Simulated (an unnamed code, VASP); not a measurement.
# AlNi in two plane-wave programs, part 2 of 2

One calculation is typed for both programs; each brings its own data sets. How far apart do they land? The cell is taken from a series of runs on this material, whose earlier steps may have relaxed, scaled, displaced or heated it; both programs get it as it stands.

VASP 6.6.1 and the unnamed code.

So far: The starting structure; VASP: zone-centre phonons, LDA.

## (3) the unnamed code: zone-centre phonons, LDA

Level of this step: the unnamed code beside VASP: Kohn-Sham DFT, plane waves, LDA (unnamed code).

The unnamed code runs on its PAW soft_1 files.

The same cell, functional (in two slightly different forms), mesh and smearing now go to the unnamed code, which takes its cutoff from its data sets.

Contents of input.yaml:

```yaml
crystal:
  lattice:
    - [2.7752782885, 0.0, 0.0]
    - [0.0, 2.7752782885, 0.0]
    - [0.0, 0.0, 2.9115948314]
  atoms:
    - { symbol: Al, position: [0.0, 0.0, 0.0] }
    - { symbol: Ni, position: [0.5, 0.5, 0.5] }
kpoints:
  mp_grid: { grid: [16, 16, 16] }
hamiltonian:
  xc: lda
  pseudopotentials: { kind: paw, paw: { folder: soft_1 }, xc_functional: pbe }
scf:
  occupations: { method: methfessel_paxton, width: 0.2 }
output:
  eigenvalues: true
phonons:
  method: dfpt
```

The run is started by

```
> dft run input.yaml --threads 4 --pin off --max-ram 10240MiB --backend cpu --events-out ev --progress --plain --runs-dir out
```

Numbers of over 12 decimals in the logs are rounded to 6 here.

Log:

```text
zone centre: on kpoints.mp_grid the ground state, and the responses unless they are solved on pairs of k-points, stand on 729 of the mesh's 4096 k-points, reduced under 8 symmetry operations, with k and −k counted as one. Each operation leaves every solved displacement unchanged or reverses it
Engine: dft, aarch64-unknown-linux-gnu
Pseudopotentials: kind: paw
Pseudopotential: Al, paw, valence charge 3, recommended cutoff 420 eV (normal), soft_1/Al.paw
Pseudopotential: Ni, paw, valence charge 18, recommended cutoff 420 eV (normal), soft_1/Ni.paw
Functional definition: SPW92
  exchange = slater_x
  correlation = pw_c
Crystal: 2 atoms, lattice volume = 22.426 Å³
Basis set: ecut = 420 eV, 453 PW (Γ), exchange–correlation on 40×40×40 points (8 copies of the dense FFT grid, shifted against one another)
Bands: 15, of which v1, the nominal top of the filled ones, is band 11 counted from 1 (10 counted from 0)
Symmetry: 16 space group operations
k-points: 729 of 4096 (irreducible under 8 space group operations)
Non-local potential: Al, projectors of the file, l = 0: 2, l = 1: 2, l = 2: 1
Non-local potential: Ni, projectors of the file, l = 0: 3, l = 1: 2, l = 2: 3, l = 3: 1
PAW form: soft (Blöchl's): semilocal exchange-correlation on the pseudo side does not see the compensation charge
PAW frozen core: Al, regenerated for the run's functional, and the local potential with it (the file was generated under x = pbe(κ = 0.804, μ = 0.219515), c = pbe(β = 0.066725))
PAW frozen core: Ni, regenerated for the run's functional, and the local potential with it (the file was generated under x = pbe(κ = 0.804, μ = 0.219515), c = pbe(β = 0.066725))
PAW one-centre angular grid: Al, 110 points (default); XC on 64 Gauss nodes
PAW one-centre angular grid: Ni, 590 points (default); XC on 64 Gauss nodes
Initial density: superposition of atomic densities (chi_scale 0.1, normalization cell, long waves kept (reshape's long-wave potential 0.00 eV rms))
Initial wavefunctions: pseudopotential atomic-orbital guess
Functional: x = slater, c = lda
SCF iter   1: F=—  HF=-6288.036455 eV  |F-HF|=—  |Δ(HF+E_count)|=         —  Δρ=7.01e-2  dr2=1.21e0  ethr=3.10e-3  ⟨swp⟩=4.1  Hψ=48483  notcnv=0
preconditioner: auto → none  [metal: Δε(μ)=0.020 eV  Ē_g=10.603 eV  σ=0.200 eV  W_gap=0.09  n_scr=6 (ndim 8)  ℏωp=28.3 eV  f_vac=0.000  D(μ)=0.67/eV (n_scr^D=6)  sad-step TF]
SCF iter   2: F=—  HF=-6287.867940 eV  |F-HF|=—  |Δ(HF+E_count)|=   1.69e-1  S|Δr|=    0.00e0  Δρ=5.63e-2  dr2=7.90e-1  ethr=3.10e-3  ⟨swp⟩=2.0  Hψ=19461  notcnv=0  defer=144
SCF iter   3: F=—  HF=-6287.672953 eV  |F-HF|=—  |Δ(HF+E_count)|=   1.95e-1  S|Δr|=    0.00e0  Δρ=1.45e-2  dr2=5.09e-2  ethr=3.10e-3  ⟨swp⟩=2.0  Hψ=13898  notcnv=0  defer=144
SCF iter   4: F=—  HF=-6287.662761 eV  |F-HF|=—  |Δ(HF+E_count)|=   1.02e-2  S|Δr|=    0.00e0  Δρ=3.55e-3  dr2=1.51e-3  ethr=2.42e-4  ⟨swp⟩=1.1  Hψ=16718  notcnv=0  defer=144
SCF iter   5: F=—  HF=-6287.662874 eV  |F-HF|=—  |Δ(HF+E_count)|=   1.13e-4  S|Δr|=    0.00e0  Δρ=1.88e-3  dr2=3.75e-4  ethr=7.20e-6  ⟨swp⟩=2.2  Hψ=15172  notcnv=0  defer=146
SCF iter   6: F=—  HF=-6287.662773 eV  |F-HF|=—  |Δ(HF+E_count)|=   1.02e-4  S|Δr|=    0.00e0  Δρ=3.98e-4  dr2=1.83e-5  ethr=1.79e-6  ⟨swp⟩=2.3  Hψ=15725  notcnv=0  defer=146
SCF iter   7: F=—  HF=-6287.662769 eV  |F-HF|=—  |Δ(HF+E_count)|=   3.18e-6  S|Δr|=    0.00e0  Δρ=4.15e-5  dr2=2.06e-7  ethr=8.71e-8  ⟨swp⟩=2.2  Hψ=15035  notcnv=0  defer=146
SCF iter   8: F=—  HF=-6287.662790 eV  |F-HF|=—  |Δ(HF+E_count)|=   2.02e-5  S|Δr|=    0.00e0  Δρ=2.57e-6  dr2=7.81e-10  ethr=9.82e-10  ⟨swp⟩=2.2  Hψ=16035  notcnv=0  defer=147
SCF iter   9: F=-6287.662790 eV  HF=-6287.662790 eV  |F-HF|=1.82e-12  |Δ(HF+E_count)|=  9.82e-11  S|Δr|=    0.00e0  Δρ=1.51e-7  dr2=2.50e-12  ethr=1.00e-12  ⟨swp⟩=5.1  Hψ=54493  notcnv=0
SCF 1 converged in 9 iterations: F = -6287.662790 eV  dr2 = 2.50e-12
  greatest PAW one-centre occupation: 1.001 electrons in one spin orbital (limit 2), on the Ni atom at site 1 (counted from 0), in its partial waves of l = 1
DFPT response loops at Γ: preconditioner auto → Kerker (q_TF=auto, 2.699 Å⁻¹) (partly filled bands, converged f_vac=0.000); β = 1.00, the filter's whole step (`scf.mixing.beta` (0.50) is not read by the response loops under this deck's `scf.mixing.preconditioner`; to damp them name `kerker` or `kerker_dos`, under which they read `scf.mixing.beta`, and type it under 1.00, their step now; both keys bind the ground state too); Broyden in place of MSR1
SCF converged after 9 iterations
Stability not checked: this state was not tested for a lower state beside it, because cold or Methfessel-Paxton smearing, or corrected tetrahedra, fill the levels in a way that the test cannot read (fill_not_monotonic; see scf.lower_state_search)
Free energy (F): -6287.662790 eV
Harris-Foulkes:  -6287.662790 eV  (|F-HF|=1.82e-12)
Internal energy: -6287.662407 eV  (E = F + TS)
E sigma→0 (E₀):  -6287.662694 eV
Entropy (-TS):   -0.000383 eV (-0.192 meV/atom)
Fermi energy:    14.648446 eV
--- Per-component energies (eV) ---
  E_band       = -322.296709
  E_kinetic    = 371.479445
  E_local      = -3664.575983  (includes V_loc(G=0)·N_el)
  E_nonlocal   = -101.733954
  E_hartree    = 1929.081078
  E_xc         = -152.672184
  E_vxc        = -178.996385  (∫ρ·V_xc dr)
  E_paw        = -2037.658813  (= ΣΔE_a)
  E_vpaw       = -606.632702  (= ΣTr[D̂ρ^β])
  E_aug_tail   = 0.000798  (compensation charges beyond the density's cutoff)
  E_ewald      = -2632.072632
  E_core_change = 0.489838  (= ΣΔE_core)
  E_smearing   = -0.000383  (= −TS)
  E_closure    = 0.000000  (closes the sum)
  Σ components = -6287.662790   (vs F -6287.662790, Δ=0.00e0)
--- Band table (eV; the first three rows and the last of 729) ---
  k-point 0: bands = [... 7 lower, 12.9223, 12.9223, 13.0699, 19.2293, 20.9853, 20.9853, 22.7567, 23.2230]
  k-point 1: bands = [... 7 lower, 12.8948, 12.8948, 13.0727, 18.5802, 21.0765, 21.0765, 23.2178, 23.4200]
  k-point 2: bands = [... 7 lower, 12.8180, 12.8180, 13.0808, 17.3388, 21.3442, 21.3442, 23.2022, 24.6788]
  k-point 728: bands = [... 7 lower, 13.5111, 13.6532, 16.5243, 16.6387, 16.6387, 18.8365, 19.2655, 19.2655]
--- Phonons (Γ-DFPT): 4 representative perturbations + reference, on 729 of 4096 k-points (Σ response iterations 13) ---
  k mesh reduced under 8 symmetry operations, with k and −k counted as one. Each operation leaves every solved displacement unchanged or reverses it
  ASR residual: 1.103e-4 → 0.000e0 eV/Å²; symmetrization residual: 9.011e-7 eV/Å²
  ASR residual per site (eV/Å²): 1.89e-5 1.10e-4
  Γ frequencies (cm⁻¹): 0.00 0.00 0.00 312.28 312.28 317.79
  non-analytic LO–TO correction: not included (Born effective charges unavailable; polar crystals: no LO–TO splitting at Γ)
```

Run time: 20 s. Hardware: 4 threads of Arm Neoverse V2, shared host; peak memory 0.95 GiB.

## (4) Comparison

Known differences besides the potentials themselves: the data sets hold 21 valence electrons in the unnamed code (on its PAW soft_1 files) and 13 in VASP; the cutoff is 420 eV in the unnamed code and 600 eV in VASP; VASP's log shows a relativistic correction to its local exchange, the unnamed code's none. Total energies have different zeros and are not compared.

Both answers:

| quantity | unnamed code | VASP | difference |
| --- | --- | --- | --- |
| optical mode 1 to 2 (cm⁻¹) | 312.3 | 314.2 | -0.61 % |
| optical mode 3 (cm⁻¹) | 317.8 | 320.1 | -0.74 % |

Modes are paired by rising frequency, not by their patterns, so a pair may set unlike modes beside each other; they are those without the splitting of longitudinal modes.

## (5) Summary of results

```
r.m.s. difference of the optical zone-centre modes, each program's sorted by frequency (zone-centre phonons, LDA) : 2.1 cm⁻¹
difference in optical mode 3 (zone-centre phonons, LDA)                                                           : -0.7 %
```

In words: The r.m.s. difference of the optical zone-centre modes, each program's sorted by frequency is 2.1 cm⁻¹ (zone-centre phonons, LDA). The data sets hold unlike numbers of valence electrons (21 in the unnamed code and 13 in VASP), so part of the differences may come from the potentials. Among the rows given in per cent, the largest difference of the zone-centre phonons, LDA pair is in optical mode 3, -0.7 %. How closely two codes agree says nothing of how well the functional describes the real material.

[Lines on the potential files, build, host, timing and source positions are cut from VASP's logs without a mark.]

[Logs are printed without paths, hosts, clocks, repeated set-up lines and the standing remarks that a program may print on its own settings, such as how far it seeks lower states.]

[Hosts, paths, dates, database ids (printed as entryN), source tags and the programs' standing remarks are cut or masked in the printed files.]

[VASP runs that did not converge can be left out without a line of their own.]
